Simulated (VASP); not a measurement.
Here is a VASP 6.6.1 calculation.

Contents of POSCAR:

```
CaPb
1.0
    3.5699015330      0.0000000000      0.0000000000
    0.0000000000      3.5699015330      0.0000000000
    0.0000000000      0.0000000000      4.6104041731
Ca Pb
1 1
Direct
    0.0000000000      0.0000000000      0.0000000000
    0.5000000000      0.5000000000      0.5000000000
```

The input INCAR.step1:

```
ALGO = Normal
EDIFF = 1E-4
ENCUT = 520
GGA = PE
ISMEAR = -1
LASPH = T
LCHARG = F
LREAL = F
LWAVE = T
NBANDS = 19
NELM = 100
PREC = Accurate
SIGMA = 0.08
```

INCAR.step2

```
ALGO = Normal
EDIFF = 1E-6
ENCUT = 520
ISIF = 2
ISMEAR = -1
ISTART = 1
LASPH = T
LCHARG = T
LELF = T
LMIXTAU = T
LREAL = F
LVHAR = T
LWAVE = F
METAGGA = R2SCAN
NBANDS = 19
NELM = 100
PREC = Accurate
SIGMA = 0.08
```

KPOINTS

```
k-points
0
Gamma
  12 12 8
```

Potentials or basis: VASP PAW PBE potentials, release 64 (Ca_sv, Pb_d).

Run with:

```console
$ cat potpaw_PBE.64/Ca_sv/POTCAR potpaw_PBE.64/Pb_d/POTCAR > POTCAR
$ cp INCAR.step1 INCAR
$ mpirun -np 1 vasp_std > vasp.out
$ cp INCAR.step2 INCAR
$ mpirun -np 1 vasp_std > vasp.out
```

Problem. Predict the band gap on the k mesh.

Solution. Zero (bands 12 and 13 overlap by 3.49 eV).

Problem. Predict the pressure.

Solution. 0.1 GPa.

Caveat: the PAW data sets were made with another functional, which shifts forces and pressure a little; spin-orbit coupling is left out, which moves the levels of the heavy elements.

Run time: the r2SCAN single point behind this (2 atoms in its input) took 5.4 min on one MPI rank of Intel Xeon Platinum 8559C (Emerald Rapids). The host was shared with other jobs, which can slow a run.
